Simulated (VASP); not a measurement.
# Rb2LiInF6 (I4/m) in VASP: further runs, part 2 of 2

VASP 6.6.1. Earlier steps stand in the parts before.

### 3 Single point, PBEsol (atoms displaced along a vibrational mode)

INCAR reads:

```
PREC = Accurate ; ENCUT = 520
EDIFF = 1E-7 ; ISMEAR = 0
SIGMA = 0.05 ; LREAL = F
LASPH = T ; NELM = 100
ALGO = Normal ; ISIF = 2
LWAVE = F ; LCHARG = T
GGA = PS ; LELF = T
LVHAR = T ; NBANDS = 49
```

KPOINTS reads:

```
regular mesh
0
Gamma
  6 6 6
```

POSCAR reads:

```
Rb2LiInF6
1.0
    0.0000000000      4.1934749672      4.1934749672
    4.1934749672      0.0000000000      4.1934749672
    4.1934749672      4.1934749672      0.0000000000
Rb Li In F
2 1 1 6
Direct
    0.2500000000      0.2500000000      0.2500000000
    0.7500000000      0.7500000000      0.7500000000
    0.5000000000      0.5000000000      0.5000000000
    0.0000000000      0.0000000000      0.0000000000
    0.2444698065      0.2534122707      0.7555301935
    0.2534122707      0.7555301935      0.7465877293
    0.7555301935      0.7465877293      0.2444698065
    0.2489410386      0.7510589614      0.2489410386
    0.7510589614      0.2489410386      0.7510589614
    0.7465877293      0.2444698065      0.2534122707
```

Potentials or basis: VASP PAW PBE potentials, release 64 (Rb_sv, Li_sv, In_d, F).

Command:

```sh
cat potpaw_PBE.64/Rb_sv/POTCAR potpaw_PBE.64/Li_sv/POTCAR potpaw_PBE.64/In_d/POTCAR potpaw_PBE.64/F/POTCAR > POTCAR
mpirun -np 1 vasp_std > vasp.out
```

OUTCAR:

```text
PREC = Accurate
   ENCUT = 520
   EDIFF = 1E-7
   ISMEAR = 0
   LREAL = F
   LASPH = T
   NELM = 100
   ISIF = 2
   GGA = PS

 ion  position               nearest neighbor table
   1  0.250  0.250  0.250-   5 2.94   6 2.94   7 2.94  10 2.94   8 2.97   9 2.97   8 2.97   9 2.97
                             7 2.99   6 2.99   5 2.99  10 2.99   4 3.63   4 3.63   3 3.63   4 3.63
   2  0.750  0.750  0.750-   5 2.94   6 2.94   7 2.94  10 2.94   9 2.97   8 2.97   9 2.97   8 2.97
                            10 2.99   7 2.99   5 2.99   6 2.99   3 3.63   3 3.63   3 3.63   4 3.63
   3  0.500  0.500  0.500-   8 2.11   9 2.11   7 2.11   5 2.11   6 2.11  10 2.11   1 3.63   1 3.63
                             1 3.63   2 3.63   1 3.63   2 3.63   2 3.63   2 3.63
   4  0.000  0.000  0.000-   8 2.09   9 2.09   7 2.09   5 2.09   6 2.09  10 2.09   2 3.63   2 3.63
                             1 3.63   2 3.63   2 3.63   1 3.63   1 3.63   1 3.63
   5  0.244  0.253  0.756-   4 2.09   3 2.11   1 2.94   2 2.94   2 2.99   1 2.99
   6  0.253  0.756  0.747-   4 2.09   3 2.11   1 2.94   2 2.94   1 2.99   2 2.99
   7  0.756  0.747  0.244-   4 2.09   3 2.11   1 2.94   2 2.94   2 2.99   1 2.99
   8  0.249  0.751  0.249-   4 2.09   3 2.11   1 2.97   2 2.97   2 2.97   1 2.97
   9  0.751  0.249  0.751-   4 2.09   3 2.11   2 2.97   2 2.97   1 2.97   1 2.97
  10  0.747  0.244  0.253-   4 2.09   3 2.11   1 2.94   2 2.94   1 2.99   2 2.99

  LATTYP: Found a face centered cubic cell.
 ALAT       =     8.3869499344

  Lattice vectors:

 A1 = (   0.0000000000,   4.1934749672,   4.1934749672)
 A2 = (   4.1934749672,   0.0000000000,   4.1934749672)
 A3 = (   4.1934749672,   4.1934749672,   0.0000000000)

Analysis of symmetry for initial positions (statically):
=====================================================================
 Subroutine PRICEL returns:
 Original cell was already a primitive cell.

 Routine SETGRP: Setting up the symmetry group for a
 face centered cubic supercell.

 Subroutine GETGRP returns: Found  8 space group operations
 (whereof  8 operations were pure point group operations)
 out of a pool of 48 trial point group operations.

The static configuration has the point symmetry C_4h.

Analysis of symmetry for dynamics (positions and initial velocities):
=====================================================================
 Subroutine PRICEL returns:
 Original cell was already a primitive cell.

 Routine SETGRP: Setting up the symmetry group for a
 face centered cubic supercell.

 Subroutine GETGRP returns: Found  8 space group operations
 (whereof  8 operations were pure point group operations)
 out of a pool of 48 trial point group operations.

The dynamic configuration has the point symmetry C_4h.

 Subroutine INISYM returns: Found  8 space group operations
 (whereof  8 operations are pure point group operations),
 and found     1 'primitive' translations

----------------------------------------------------------------------------------------

                                     Primitive cell

  volume of cell :     147.4865

  direct lattice vectors                    reciprocal lattice vectors
     0.000000000  4.193474967  4.193474967    -0.119232857  0.119232857  0.119232857
     4.193474967  0.000000000  4.193474967     0.119232857 -0.119232857  0.119232857
     4.193474967  4.193474967  0.000000000     0.119232857  0.119232857 -0.119232857

  length of vectors
     5.930469172  5.930469172  5.930469172     0.206517366  0.206517366  0.206517366

  position of ions in fractional coordinates (direct lattice)
     0.250000000  0.250000000  0.250000000
[... 82 lines left out ...]
   NGX,Y,Z   is equivalent  to a cutoff of  13.46, 13.46, 13.46 a.u.
   NGXF,Y,Z  is equivalent  to a cutoff of  26.91, 26.91, 26.91 a.u.
 SYSTEM =  unknown system
   PREC   = accura    normal or accurate (medium, high low for compatibility)
   ISTART =      0    job   : 0-new  1-cont  2-samecut
   ICHARG =      2    charge: 1-file 2-atom 10-const
   ISPIN  =      1    spin polarized calculation?
   LNONCOLLINEAR =      F non collinear calculations
   LSORBIT =      F    spin-orbit coupling
   LASPH  =      T    aspherical Exc in radial PAW
   ENCUT  =  520.0 eV  38.22 Ry    6.18 a.u.  11.03 11.03 11.03*2*pi/ulx,y,z
   NELM   =    100;   NELMIN=  2; NELMDL= -5     # of ELM steps
   EDIFF  = 0.1E-06   stopping-criterion for ELM
   LREAL  =      F    real-space projection
   EDIFFG = 0.1E-05   stopping-criterion for IOM
   NSW    =      0    number of steps for IOM
   IBRION =     -1    ionic relax: 0-MD 1-quasi-New 2-CG
   NFREE  =      0    steps in history (QN), initial steepest desc. (CG)
   ISIF   =      2    stress and relaxation
   ISYM   =      2    0-nonsym 1-usesym 2-fastsym
   POTIM  = 0.5000    time-step for ionic-motion
   TEBEG  =    0.0;   TEEND  =   0.0 temperature during run
   PSTRESS=    0.0 pullay stress
   NELECT =      76.0000    total number of electrons
   NUPDOWN=      -1.0000    fix difference up-down
   EMIN   =  10.00;   EMAX   =-10.00  energy-range for DOS
   EFERMI =   0.00;   METHOD = LEGACY
   ISMEAR =     0;   SIGMA  =   0.05  broadening in eV -4-tet -1-fermi 0-gaus
   EFERMI_NEDOS =   21; number of points for ismear=-14 and -15
   IALGO  =     38    algorithm
   IMIX   =      4    mixing-type and parameters
     AMIX     =   0.40;   BMIX     =  1.00
     AMIX_MAG =   1.60;   BMIX_MAG =  1.00
  volume/ion in A,a.u.               =      14.75        99.53
  Fermi-wavevector in a.u.,A,eV,Ry     =   1.312488  2.480242 23.437729  1.722624
  Thomas-Fermi vector in A             =   2.442877
   LORBIT       =      0    0 simple, 1 ext, 2 COOP (PROOUT), +10 PAW based schemes
   GGA     = PS    functional components
   LHFCALC =     F    Hartree Fock is set to
   AEXX    =    0.0000 exact exchange contribution
   IVDW    =     0    specifies the selected vdW correction
   LEPSILON=     F    determine dielectric tensor
   LRPA    =     F    only Hartree local field effects (RPA)
 non-spin polarized calculation
 Gauss-broadening in eV      SIGMA  =   0.05
  energy-cutoff  :      520.00
  volume of cell :      147.49
 maximum number of plane-waves:      3996
 NGX is ok and might be reduce to    48
   NGX = 23   NGY = 23   NGZ = 23

 number of electron      76.0000004 magnetization

 Free energy of the ion-electron system (eV)
  ---------------------------------------------------
  ext. energy  EPLUGINS =         0.00000000
  ---------------------------------------------------
  free energy    TOTEN  =       -46.38244383 eV

  energy without entropy =      -46.38244383  energy(sigma->0) =      -46.38244383

 E-fermi :  -1.1394     XC(G=0):  -9.6792

 val. band max:       -1.4925027009   @ k =   0.0000   0.0000   0.0000
 cond. band min:       3.9808806240   @ k =   0.0000   0.0000   0.0000
 fundamental gap:      5.4733833249
 Fermi energy:        -1.1394407027

 k-point     1 :       0.0000    0.0000    0.0000
  band No.  band energies     occupation
      1     -41.9703      2.00000
      2     -23.6331      2.00000
      3     -23.5102      2.00000
      4     -21.1551      2.00000
      5     -20.8498      2.00000
      6     -20.8485      2.00000
[... 1237 lines left out ...]
     48      11.1998      0.00000
     49      11.2448      0.00000

 [... further k-points ...]

------------------------ aborting loop because EDIFF is reached ----------------------------------------

  FORCE on cell =-STRESS in cart. coord.  units (eV):
  Direction    XX          YY          ZZ          XY          YZ          ZX
  --------------------------------------------------------------------------------------
  -------------------------------------------------------------------------------------
  Total        0.0780715      0.1013139      0.0780715      0.0000000      0.0000000      0.0000000
  in kB        0.8481072      1.1005953      0.8481072      0.0000000      0.0000000      0.0000002
  external PRESSURE =       0.9322699 kB  Pullay stress =       0.0000000 kB

 VOLUME and BASIS-vectors are now :
 -----------------------------------------------------------------------------
  energy-cutoff  :      520.00
  volume of cell :      147.49
      direct lattice vectors                 reciprocal lattice vectors
     0.000000000  4.193474967  4.193474967    -0.119232857  0.119232857  0.119232857
     4.193474967  0.000000000  4.193474967     0.119232857 -0.119232857  0.119232857
     4.193474967  4.193474967  0.000000000     0.119232857  0.119232857 -0.119232857

 POSITION                                       TOTAL-FORCE (eV/Angst)
 -----------------------------------------------------------------------------------
      2.09674      2.09674      2.09674        -0.000000      0.000000      0.000000
      6.29021      6.29021      6.29021        -0.000000      0.000000      0.000000
      4.19347      4.19347      4.19347        -0.000000      0.000000     -0.000000
      0.00000      0.00000      0.00000        -0.000000      0.000000     -0.000000
      4.23097      4.19347      2.08786        -0.019905      0.000000      0.064135
      6.29909      4.19347      4.23097        -0.064135      0.000000     -0.019905
      4.15597      4.19347      6.29909         0.019905      0.000000     -0.064135
      4.19347      2.08786      4.19347        -0.000000      0.067496      0.000000
      4.19347      6.29909      4.19347        -0.000000     -0.067496      0.000000
      2.08786      4.19347      4.15597         0.064135      0.000000      0.019905
 -----------------------------------------------------------------------------------
    total drift:                                0.000000      0.000000     -0.000000

  FREE ENERGIE OF THE ION-ELECTRON SYSTEM (eV)
  ---------------------------------------------------
  free  energy   TOTEN  =       -46.3824438287 eV

  energy  without entropy=      -46.3824438287  energy(sigma->0) =      -46.38244383
```

It took 9.1 min on 1 thread of Intel Xeon 8481C, shared host; peak memory 0.46 GiB.

What came out:

```yaml
Free_energy: -46.3824 eV
Largest_force: 0.067 eV/Å
Band_gap_on_the_k_mesh: 5.47 eV
```

Forces in eV/Å, atoms in the order of the input:
```
Rb   0.000  0.000  0.000
Rb   0.000  0.000  0.000
Li   0.000  0.000  0.000
In   0.000  0.000  0.000
F   -0.020  0.000  0.064
F   -0.064  0.000 -0.020
F    0.020  0.000 -0.064
F    0.000  0.067  0.000
F    0.000 -0.067  0.000
F    0.064  0.000  0.020
```

Caveat: the cell differs from its parent crystal (atoms displaced along a vibrational mode); the cutoff is under 1.25 times the usual one of these potentials, so pressure, stress and relaxed cells hold a basis-set (Pulay) error; the PAW data sets were made with another functional, which shifts forces and pressure a little; spin-orbit coupling is left out, which moves the levels of the heavy elements.
